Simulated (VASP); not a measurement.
# Ga: the relaxed cell at several levels, part 2 of 3

Which functional gives the lattice of Ga as experiment finds it, and is a dearer one worth its cost? The start is a cell from a database of measured crystal structures.

VASP 6.6.1, plane waves and PAW; the level of theory is named at each step.

So far. Step 2 (Relaxation with LDA): It ends with a largest force of 0.006 eV/Å and a pressure of 0.06 GPa. The volume lies -5.9 % from that of the database's start, which holds the thermal and zero-point expansion of its experiment. LDA is known to overbind. The conventional cell has a = 4.362, b = 7.496 and c = 4.482 Å.

**3. Relaxation with PBEsol**

This step: PBEsol; plane waves and PAW (Ga_d) (VASP 6.6.1).

PBEsol restores the gradient expansion of exchange and is tuned for the cells of solids.

INCAR

```
SYSTEM = Ga
PREC = Accurate
ENCUT = 520
EDIFF = 1E-06
NELM = 100
ISMEAR = -1
SIGMA = 0.05
LREAL = .FALSE.
ALGO = Normal
GGA = PS
NBANDS = 32
LORBIT = 11
LWAVE = .FALSE.
LCHARG = .FALSE.
KPAR = 4
IBRION = 2
NSW = 60
ISIF = 3
EDIFFG = -0.01
```

POSCAR

```
Ga
1.0
    2.2553500000     -3.8224000000      0.0000000000
    2.2553500000      3.8224000000      0.0000000000
    0.0000000000      0.0000000000      4.5167000000
Ga
4
Direct
    0.8475000000      0.1525000000      0.9215000000
    0.3475000000      0.6525000000      0.5785000000
    0.1525000000      0.8475000000      0.0785000000
    0.6525000000      0.3475000000      0.4215000000
```

KPOINTS

```
Automatic mesh
0
Gamma
7 7 6
0 0 0
```

Potentials, in the order of the species: Ga_d (PBE family, release 64).

On the command line:

```sh
> mpirun -np 4 vasp_std
```

The program printed:

```text
[banner, memory and clock lines left out]
running    4 mpi-ranks, on    1 nodes
 distrk:  each k-point on    1 cores,    4 groups
 distr:  one band on    1 cores,    1 groups

 POSCAR found type information on POSCAR Ga
 POSCAR found :  1 types and       4 ions
 [... a notice as in an earlier step ...]

 LDA part: xc-table for (Slater+PW92), standard interpolation
 POSCAR, INCAR and KPOINTS ok, starting setup
 FFT: planning ... GRIDC
 FFT: planning ... GRID_SOFT
 FFT: planning ... GRID
 WAVECAR not read
 entering main loop
       N       E                     dE             d eps       ncg     rms          rms(c)
DAV:   1     0.349716033343E+03    0.34972E+03   -0.26102E+04  4168   0.308E+03
DAV:   2     0.266097292341E+02   -0.32311E+03   -0.31718E+03  4280   0.552E+02
DAV:   3    -0.124646396717E+02   -0.39074E+02   -0.38714E+02  4728   0.150E+02
DAV:   4    -0.135443200498E+02   -0.10797E+01   -0.10769E+01  4624   0.294E+01
DAV:   5    -0.135674838077E+02   -0.23164E-01   -0.23162E-01  5016   0.435E+00    0.273E+00
DAV:   6    -0.134070318114E+02    0.16045E+00   -0.33961E-01  5000   0.827E+00    0.142E+00
DAV:   7    -0.133720619828E+02    0.34970E-01   -0.81147E-02  5784   0.313E+00    0.354E-01
DAV:   8    -0.133688335897E+02    0.32284E-02   -0.17215E-02  4632   0.148E+00    0.486E-02
DAV:   9    -0.133689217693E+02   -0.88180E-04   -0.11759E-03  4824   0.395E-01    0.271E-02
DAV:  10    -0.133689165762E+02    0.51931E-05   -0.25608E-04  4752   0.193E-01    0.579E-03
DAV:  11    -0.133689190931E+02   -0.25168E-05   -0.46055E-05  4792   0.853E-02    0.639E-03
DAV:  12    -0.133689174023E+02    0.16908E-05   -0.16839E-05  4840   0.534E-02    0.768E-04
DAV:  13    -0.133689175030E+02   -0.10076E-06   -0.12615E-06  3160   0.964E-03
   1 F= -.13368918E+02 E0= -.13364725E+02  d E =-.133689E+02
 curvature:   0.00 expect dE= 0.000E+00 dE for cont linesearch  0.000E+00
 trial: gam= 0.00000 g(F)=  0.357E-01 g(S)=  0.255E-01 ort = 0.000E+00 (trialstep = 0.100E+01)
 search vector abs. value=  0.612E-01
 bond charge predicted
       N       E                     dE             d eps       ncg     rms          rms(c)
DAV:   1    -0.136771624701E+02   -0.30825E+00   -0.10938E+01  5192   0.280E+01    0.339E+00
DAV:   2    -0.134691639627E+02    0.20800E+00   -0.98479E-01  4792   0.131E+01    0.158E+00
DAV:   3    -0.134036500883E+02    0.65514E-01   -0.10995E-01  6424   0.334E+00    0.426E-01
DAV:   4    -0.133987355084E+02    0.49146E-02   -0.23048E-02  4304   0.128E+00    0.838E-02
DAV:   5    -0.133985524362E+02    0.18307E-03   -0.22076E-03  4992   0.444E-01    0.254E-02
DAV:   6    -0.133985538502E+02   -0.14140E-05   -0.16776E-04  4880   0.133E-01    0.798E-03
DAV:   7    -0.133985525399E+02    0.13104E-05   -0.18631E-05  4912   0.473E-02    0.294E-03
DAV:   8    -0.133985524436E+02    0.96290E-07   -0.20192E-06  2920   0.145E-02
   2 F= -.13398552E+02 E0= -.13394847E+02  d E =-.296349E-01
[... from here on, the cycles between the ionic steps are left out ...]
   3 F= -.13398579E+02 E0= -.13394859E+02  d E =-.296610E-01
   4 F= -.13401189E+02 E0= -.13397865E+02  d E =-.261078E-02
   5 F= -.13402567E+02 E0= -.13399831E+02  d E =-.398799E-02
   6 F= -.13402625E+02 E0= -.13399775E+02  d E =-.404683E-02
   7 F= -.13403503E+02 E0= -.13400801E+02  d E =-.878046E-03
   8 F= -.13403503E+02 E0= -.13400793E+02  d E =-.877496E-03
   9 F= -.13403504E+02 E0= -.13400797E+02  d E =-.878705E-03
  10 F= -.13403678E+02 E0= -.13400984E+02  d E =-.173801E-03
  11 F= -.13403829E+02 E0= -.13401162E+02  d E =-.324566E-03
  12 F= -.13403833E+02 E0= -.13401160E+02  d E =-.329310E-03
  13 F= -.13403941E+02 E0= -.13401272E+02  d E =-.107622E-03
  14 F= -.13403990E+02 E0= -.13401324E+02  d E =-.156248E-03
  15 F= -.13404039E+02 E0= -.13401373E+02  d E =-.497761E-04
 trial-energy change:   -0.000050  1 .order   -0.000057   -0.000068   -0.000045
 step:   2.9900(harm=  2.9900)  dis= 0.00261  next Energy=   -13.404092 (dE=-0.102E-03)
 bond charge predicted
       N       E                     dE             d eps       ncg     rms          rms(c)
DAV:   1    -0.134045018670E+02   -0.46226E-03   -0.66442E-02  4896   0.167E+00    0.151E-01
DAV:   2    -0.134042466208E+02    0.25525E-03   -0.23134E-03  5344   0.596E-01    0.856E-02
DAV:   3    -0.134040632821E+02    0.18334E-03   -0.44308E-04  5736   0.221E-01    0.112E-02
DAV:   4    -0.134040743318E+02   -0.11050E-04   -0.13533E-04  4192   0.116E-01    0.655E-03
DAV:   5    -0.134040735826E+02    0.74925E-06   -0.64779E-06  4632   0.234E-02
  16 F= -.13404074E+02 E0= -.13401409E+02  d E =-.839651E-04
 curvature:  -2.36 expect dE=-0.312E-04 dE for cont linesearch -0.191E-05
 trial: gam= 0.16396 g(F)=  0.514E-06 g(S)=  0.127E-04 ort = 0.935E-05 (trialstep = 0.140E+01)
 search vector abs. value=  0.192E-04
 reached required accuracy - stopping structural energy minimisation
```

It took 5.6 min on 4 MPI ranks of AMD EPYC 7R43, shared host; peak memory 1 GiB.

OUTCAR, selected parts (step 3):

```text
 Found     64 irreducible k-points:

   NELECT =      52.0000    total number of electrons

 E-fermi :   5.1893

 k-point     1 :       0.0000    0.0000    0.0000
  band No.  band energies     occupation
    ...
     22       0.7791      2.00000
     23       1.1754      2.00000
     24       3.4412      2.00000
     25       3.6822      2.00000
     26       4.3232      2.00000
     27       6.0930      0.00000
     28       6.1188      0.00000
     29       6.2701      0.00000
     30      10.3975      0.00000
     31      10.5393      0.00000
    ...

 k-point     2 :       0.1429    0.0000    0.0000
  band No.  band energies     occupation
    ...
     22       0.6753      2.00000
     23       1.3117      2.00000
     24       1.5188      2.00000
     25       3.8039      2.00000
     26       4.6376      1.99997
     27       5.7902      0.00001
     28       6.9638      0.00000
     29       8.2720      0.00000
     30       9.0644      0.00000
     31       9.4612      0.00000
    ...

  Total        0.0209828      0.0143950      0.0202158      0.0000000      0.0000000      0.0000000
  in kB        0.4410511      0.3025767      0.4249290      0.0000000      0.0000000      0.0000000
  external PRESSURE =       0.3895189 kB  Pullay stress =       0.0000000 kB

  energy-cutoff  :      520.00
  volume of cell :       76.22
      direct lattice vectors                 reciprocal lattice vectors
     2.210454866 -3.801595666 -0.000000000     0.226197787 -0.131523719  0.000000000
     2.210454866  3.801595666  0.000000000     0.226197787  0.131523719 -0.000000000
     0.000000000  0.000000000  4.535326092     0.000000000 -0.000000000  0.220491312

 POSITION                                       TOTAL-FORCE (eV/Angst)
 -----------------------------------------------------------------------------------
      2.21045     -2.61897      4.15701         0.000000     -0.000777     -0.001435
      2.21045      1.18263      2.64597         0.000000     -0.000777      0.001435
      2.21045      2.61897      0.37831         0.000000      0.000777      0.001435
      2.21045     -1.18263      1.88935         0.000000      0.000777     -0.001435
 -----------------------------------------------------------------------------------
    total drift:                                0.000000      0.000000     -0.000000

  FREE ENERGIE OF THE ION-ELECTRON SYSTEM (eV)
  ---------------------------------------------------
  free  energy   TOTEN  =       -13.4040735826 eV

  energy  without entropy=      -13.3987439794  energy(sigma->0) =      -13.40140878

 total charge
# of ion       s       p       d       tot
------------------------------------------
    1        0.950   0.736   9.961  11.646
    2        0.950   0.736   9.961  11.646
    3        0.950   0.736   9.961  11.646
    4        0.950   0.736   9.961  11.646
--------------------------------------------------
tot          3.800   2.942  39.842  46.584

[... 9 parts as in an earlier step ...]

[... 5 further parts left out ...]
```

CONTCAR:

```
Ga
   1.00000000000000
     2.2104548664659585   -3.8015956662891708   -0.0000000000000000
     2.2104548664659585    3.8015956662891708    0.0000000000000000
     0.0000000000000000    0.0000000000000000    4.5353260915199733
  Ga
     4
Direct
     0.8444566939972474    0.1555433060027526    0.9165855567452427
     0.3444566939972474    0.6555433060027526    0.5834144432547573
     0.1555433060027526    0.8444566939972474    0.0834144432547573
     0.6555433060027526    0.3444566939972474    0.4165855567452427
```

The PAW data sets were made with PBE, which is usual practice but a small mismatch for other functionals.

Relaxation path:

| step | energy less that of the first step (eV) | largest force (eV/Å) | pressure (GPa) | volume (Å³) |
| --- | --- | --- | --- | --- |
| 1 | 0.0000 | 0.4301 | -1.14 | 77.88 |
| 2 | -0.0296 | 0.0237 | -0.04 | 76.31 |
| 3 | -0.0297 | 0.0328 | -0.14 | 76.36 |
| 4 | -0.0323 | 0.0315 | 0.07 | 76.11 |
| 5 | -0.0336 | 0.0340 | 0.42 | 75.69 |
| 6 | -0.0337 | 0.0339 | 0.35 | 75.78 |
| 7 | -0.0346 | 0.0254 | -0.07 | 76.22 |
| 8 | -0.0346 | 0.0263 | -0.01 | 76.19 |
| 9 | -0.0346 | 0.0254 | -0.04 | 76.21 |
| 10 | -0.0348 | 0.0208 | -0.06 | 76.18 |
| 11 | -0.0349 | 0.0110 | 0.10 | 76.13 |
| 12 | -0.0349 | 0.0137 | 0.03 | 76.14 |
| 13 | -0.0350 | 0.0078 | 0.02 | 76.16 |
| 14 | -0.0351 | 0.0169 | 0.01 | 76.18 |
| 15 | -0.0351 | 0.0109 | 0.00 | 76.19 |
| 16 | -0.0352 | 0.0016 | 0.04 | 76.22 |

| conventional cell, symmetrised | before | after | change |
| --- | --- | --- | --- |
| a (Å) | 4.511 | 4.421 | -2.0 % |
| b (Å) | 7.645 | 7.603 | -0.5 % |
| c (Å) | 4.517 | 4.535 | +0.4 % |
| volume (Å³/atom) | 19.47 | 19.06 | -2.1 % |

The atoms that moved most (Å, as changes of fractional coordinates times the final cell):

| atom | dx | dy | dz | length |
| --- | --- | --- | --- | --- |
| Ga3 | 0.000 | -0.023 | 0.022 | 0.032 |
| Ga1 | 0.000 | 0.023 | -0.022 | 0.032 |
| Ga4 | 0.000 | -0.023 | -0.022 | 0.032 |
| Ga2 | 0.000 | 0.023 | 0.022 | 0.032 |

The relaxed structure:

```
Ga
1.0
     2.21045   -3.80160    0.00000
     2.21045    3.80160    0.00000
     0.00000    0.00000    4.53533
Ga
4
Direct
  0.84446 0.15554 0.91659
  0.34446 0.65554 0.58341
  0.15554 0.84446 0.08341
  0.65554 0.34446 0.41659
```

Numbers from this step:

```
free energy (TOTEN)             : -13.40 eV
energy at zero smearing         : -13.40 eV
Fermi energy                    : 5.189 eV
pressure                        : 0.03895 GPa
SCF cycles over all ionic steps : 97
```

It ends at 19.06 Å³/atom, -2.1 % from the start, with 0.04 GPa left. The conventional cell has a = 4.421, b = 7.603 and c = 4.535 Å.

**4. Relaxation with PBE**

This step: PBE; plane waves and PAW (Ga_d) (VASP 6.6.1).

PBE, the usual starting point, adds the gradient of the density.

INCAR: that of step 3 with these lines changed.

```diff
@@ -9,3 +9,3 @@
 ALGO = Normal
-GGA = PS
+GGA = PE
 NBANDS = 32
```

POSCAR is that of step 3.

KPOINTS is that of step 3.

On the command line:

```sh
> mpirun -np 4 vasp_std
```

The program printed:

```text
[banner, memory and clock lines left out]
running    4 mpi-ranks, on    1 nodes
[...]
LDA part: xc-table for (Slater+PW92), standard interpolation
 POSCAR, INCAR and KPOINTS ok, starting setup
[...]
entering main loop
       N       E                     dE             d eps       ncg     rms          rms(c)
DAV:   1     0.352082455005E+03    0.35208E+03   -0.26156E+04  4168   0.309E+03
DAV:   2     0.285789070421E+02   -0.32350E+03   -0.31760E+03  4256   0.555E+02
DAV:   3    -0.105736497654E+02   -0.39153E+02   -0.38786E+02  4768   0.150E+02
DAV:   4    -0.116435522361E+02   -0.10699E+01   -0.10671E+01  4584   0.292E+01
[...]
DAV:  11    -0.115669816768E+02   -0.37163E-05   -0.38327E-05  4784   0.720E-02    0.557E-03
DAV:  12    -0.115669808378E+02    0.83895E-06   -0.15140E-05  4856   0.485E-02    0.103E-03
DAV:  13    -0.115669808419E+02   -0.40836E-08   -0.12568E-06  3064   0.112E-02
   1 F= -.11566981E+02 E0= -.11562860E+02  d E =-.115670E+02
[... from here on, the cycles between the ionic steps are left out ...]
   2 F= -.11615941E+02 E0= -.11611228E+02  d E =-.489601E-01
   3 F= -.11615957E+02 E0= -.11611243E+02  d E =-.489762E-01
   4 F= -.11617638E+02 E0= -.11613123E+02  d E =-.168116E-02
   5 F= -.11617824E+02 E0= -.11613363E+02  d E =-.186690E-02
   6 F= -.11617887E+02 E0= -.11613535E+02  d E =-.192957E-02
   7 F= -.11617911E+02 E0= -.11613518E+02  d E =-.195423E-02
   8 F= -.11617907E+02 E0= -.11613534E+02  d E =-.195043E-02
   9 F= -.11618949E+02 E0= -.11614956E+02  d E =-.104127E-02
  10 F= -.11619057E+02 E0= -.11615175E+02  d E =-.115001E-02
  11 F= -.11618947E+02 E0= -.11615267E+02  d E =-.103958E-02
  12 F= -.11619071E+02 E0= -.11615239E+02  d E =-.116398E-02
  13 F= -.11619266E+02 E0= -.11615450E+02  d E =-.194224E-03
  14 F= -.11619267E+02 E0= -.11615449E+02  d E =-.195465E-03
[...]
reached required accuracy - stopping structural energy minimisation
```

Wall time 5.1 min (4 MPI ranks); peak memory 1 GiB.

Parts of OUTCAR (step 4):

```text
  Total       -0.0351682     -0.0329624     -0.0348117      0.0000000      0.0000000      0.0000000
  in kB       -0.6916440     -0.6482615     -0.6846310      0.0000000      0.0000000      0.0000000
  external PRESSURE =      -0.6748455 kB  Pullay stress =       0.0000000 kB

 POSITION                                       TOTAL-FORCE (eV/Angst)
 -----------------------------------------------------------------------------------
      2.26039     -2.68027      4.25633         0.000000     -0.006045     -0.007756
      2.26039      1.21385      2.68507         0.000000     -0.006045      0.007756
      2.26039      2.68027      0.37127         0.000000      0.006045      0.007756
      2.26039     -1.21385      1.94253         0.000000      0.006045     -0.007756
 -----------------------------------------------------------------------------------
    total drift:                                0.000000     -0.000000      0.000000

  FREE ENERGIE OF THE ION-ELECTRON SYSTEM (eV)
  ---------------------------------------------------
  free  energy   TOTEN  =       -11.6192669065 eV

  energy  without entropy=      -11.6116320190  energy(sigma->0) =      -11.61544946

[... 2 parts as in an earlier step ...]

[... 2 further parts left out ...]
[key lines of the parts left out:]
E-fermi :   4.7521
```

Step by step:

| step | energy less that of the first step (eV) | largest force (eV/Å) | pressure (GPa) | volume (Å³) |
| --- | --- | --- | --- | --- |
| 1 | 0.0000 | 0.4429 | 2.45 | 77.88 |
| 2 | -0.0490 | 0.0011 | 0.11 | 81.27 |
| 3 | -0.0490 | 0.0073 | 0.26 | 81.21 |
| 4 | -0.0507 | 0.0288 | -0.22 | 81.60 |
| 5 | -0.0508 | 0.0355 | -0.17 | 81.70 |
| 6 | -0.0509 | 0.0475 | -0.29 | 81.90 |
| 7 | -0.0509 | 0.0440 | -0.14 | 81.82 |
| 8 | -0.0509 | 0.0456 | -0.30 | 81.85 |
| 9 | -0.0520 | 0.0299 | -0.10 | 81.62 |
| 10 | -0.0521 | 0.0259 | -0.10 | 81.55 |
| 11 | -0.0520 | 0.0184 | -0.01 | 81.41 |
| 12 | -0.0521 | 0.0250 | -0.02 | 81.52 |
| 13 | -0.0523 | 0.0109 | -0.03 | 81.46 |
| 14 | -0.0523 | 0.0098 | -0.07 | 81.47 |

| conventional cell, symmetrised | before | after | change |
| --- | --- | --- | --- |
| a (Å) | 4.511 | 4.521 | +0.2 % |
| b (Å) | 7.645 | 7.788 | +1.9 % |
| c (Å) | 4.517 | 4.628 | +2.5 % |
| volume (Å³/atom) | 19.47 | 20.37 | +4.6 % |

The atoms that moved most (Å, as changes of fractional coordinates times the final cell):

| atom | dx | dy | dz | length |
| --- | --- | --- | --- | --- |
| Ga3 | 0.000 | -0.026 | 0.008 | 0.027 |
| Ga1 | 0.000 | 0.026 | -0.008 | 0.027 |
| Ga4 | 0.000 | -0.026 | -0.008 | 0.027 |
| Ga2 | 0.000 | 0.026 | 0.008 | 0.027 |

Final coordinates:

```
Ga
1.0
     2.26039   -3.89413    0.00000
     2.26039    3.89413    0.00000
     0.00000    0.00000    4.62760
Ga
4
Direct
  0.84414 0.15586 0.91977
  0.34414 0.65586 0.58023
  0.15586 0.84414 0.08023
  0.65586 0.34414 0.41977
```

It ends at 20.37 Å³/atom, +4.6 % from the start, with -0.07 GPa left. The conventional cell has a = 4.521, b = 7.788 and c = 4.628 Å.

**5. Relaxation with r2SCAN**

This step: r2SCAN; plane waves and PAW (Ga_d) (VASP 6.6.1).

r2SCAN adds the kinetic-energy density, costs more than a GGA and is run with LASPH.

INCAR: that of step 4 with these lines changed.

```diff
@@ -9,3 +9,4 @@
 ALGO = Normal
-GGA = PE
+METAGGA = R2SCAN
+LASPH = .TRUE.
 NBANDS = 32
```

POSCAR is that of step 4.

KPOINTS is that of step 4.

On the command line:

```sh
> mpirun -np 4 vasp_std
```

The program printed:

```text
[banner, memory and clock lines left out]
running    4 mpi-ranks, on    1 nodes
[...]
[... a notice as in an earlier step ...]

 LDA part: xc-table for (None), standard interpolation
 POSCAR, INCAR and KPOINTS ok, starting setup
[...]
entering main loop
       N       E                     dE             d eps       ncg     rms          rms(c)
DAV:   1     0.322388542341E+03    0.32239E+03   -0.26921E+04  4168   0.318E+03
DAV:   2    -0.880040990493E+01   -0.33119E+03   -0.32510E+03  4224   0.571E+02
DAV:   3    -0.494232094245E+02   -0.40623E+02   -0.40241E+02  4760   0.154E+02
DAV:   4    -0.505405421044E+02   -0.11173E+01   -0.11146E+01  4608   0.300E+01
[...]
DAV:  12    -0.457311467139E+02    0.97486E-05   -0.74313E-05  5216   0.107E-01    0.300E-03
DAV:  13    -0.457311443703E+02    0.23436E-05   -0.71756E-06  4344   0.268E-02    0.125E-03
DAV:  14    -0.457311451526E+02   -0.78225E-06   -0.43544E-07  2520   0.820E-03
   1 F= -.45731145E+02 E0= -.45728013E+02  d E =-.457311E+02
[... from here on, the cycles between the ionic steps are left out ...]
   2 F= -.45763849E+02 E0= -.45761480E+02  d E =-.327035E-01
   3 F= -.45763847E+02 E0= -.45761477E+02  d E =-.327016E-01
   4 F= -.45769056E+02 E0= -.45766775E+02  d E =-.520905E-02
   5 F= -.45769946E+02 E0= -.45767674E+02  d E =-.609887E-02
   6 F= -.45769975E+02 E0= -.45767707E+02  d E =-.612816E-02
   7 F= -.45770738E+02 E0= -.45768475E+02  d E =-.762754E-03
   8 F= -.45770723E+02 E0= -.45768462E+02  d E =-.748392E-03
   9 F= -.45770735E+02 E0= -.45768473E+02  d E =-.759894E-03
  10 F= -.45771058E+02 E0= -.45768791E+02  d E =-.323468E-03
  11 F= -.45771346E+02 E0= -.45769074E+02  d E =-.611328E-03
  12 F= -.45771589E+02 E0= -.45769306E+02  d E =-.853767E-03
  13 F= -.45771792E+02 E0= -.45769516E+02  d E =-.202990E-03
  14 F= -.45772149E+02 E0= -.45769895E+02  d E =-.560202E-03
  15 F= -.45772160E+02 E0= -.45769910E+02  d E =-.571126E-03
  16 F= -.45772226E+02 E0= -.45769995E+02  d E =-.662213E-04
[...]
hard stop encountered!  aborting job ...
[...]
|     The electronic self-consistency was not achieved in the given           |
[...]
soft stop encountered!  aborting job ...
  17 F= -.45772275E+02 E0= -.45770091E+02  d E =-.436618E-02
 deleting file STOPCAR
```

It took 30 min on 4 MPI ranks; peak memory 1.1 GiB.

The run was stopped at its time limit, by a STOPCAR file.

By then 16 ionic steps had been finished.

More ranks or a longer limit would be the way on, or going on from the last geometry.

(Part 2 of 3 ends here.)

[Lines on the potential files, build, host, timing and source positions are cut from VASP's logs without a mark.]

[Logs are printed without paths, hosts, clocks, repeated set-up lines and the standing remarks that a program may print on its own settings, such as how far it seeks lower states.]

[Hosts, paths, dates, database ids (printed as entryN), source tags and the programs' standing remarks are cut or masked in the printed files.]

[A measured line is paired with the nearest computed mode of its activity, which favours agreement.]

[In band tables of VASP the shares of atoms and orbitals are scaled to a sum of 1 inside the atoms' spheres.]
